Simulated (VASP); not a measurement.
A run of VASP 6.6.1:

The input INCAR:

```
SYSTEM = TiAgHg2
PREC = Accurate
ENCUT = 520
EDIFF = 1E-6
ISMEAR = -1
SIGMA = 0.03
LREAL = .FALSE.
LASPH = .TRUE.
NELM = 100
ALGO = Fast
ISIF = 2
LWAVE = .FALSE.
LCHARG = .FALSE.
GGA = PE
NBANDS = 32
```

The input KPOINTS:

```
regular mesh
0
G
  8 8 8
  0 0 0
```

POSCAR

```
TiAgHg2
1.0
    4.1500000000      0.0000000000      0.0000000000
    0.0000000000      4.1500000000      0.0000000000
    0.0000000000      0.0000000000      4.0600000000
Ti Ag Hg
1 1 2
Direct
    0.5000000000      0.5000000000      0.0000000000
    0.0000000000      0.0000000000      0.0000000000
    0.0000000000      0.5000000000      0.5000000000
    0.5000000000      0.0000000000      0.5000000000
```

Potentials or basis: VASP PAW PBE potentials, release 64 (Ti_sv, Ag, Hg).

The run is started by

```console
$ cat potpaw_PBE.64/Ti_sv/POTCAR potpaw_PBE.64/Ag/POTCAR potpaw_PBE.64/Hg/POTCAR > POTCAR
$ mpirun -np 1 vasp_std > vasp.out
```

Hardware: 1 thread of Intel(R) Xeon(R) Platinum 8488C (Sapphire Rapids) (shared host).

Estimate the wall time of this run.

Wall time 2.8 min on 1 thread of Intel(R) Xeon(R) Platinum 8488C (Sapphire Rapids), on a shared host, peak memory 0.29 GiB. Counts: scf iterations 25, k points 75.
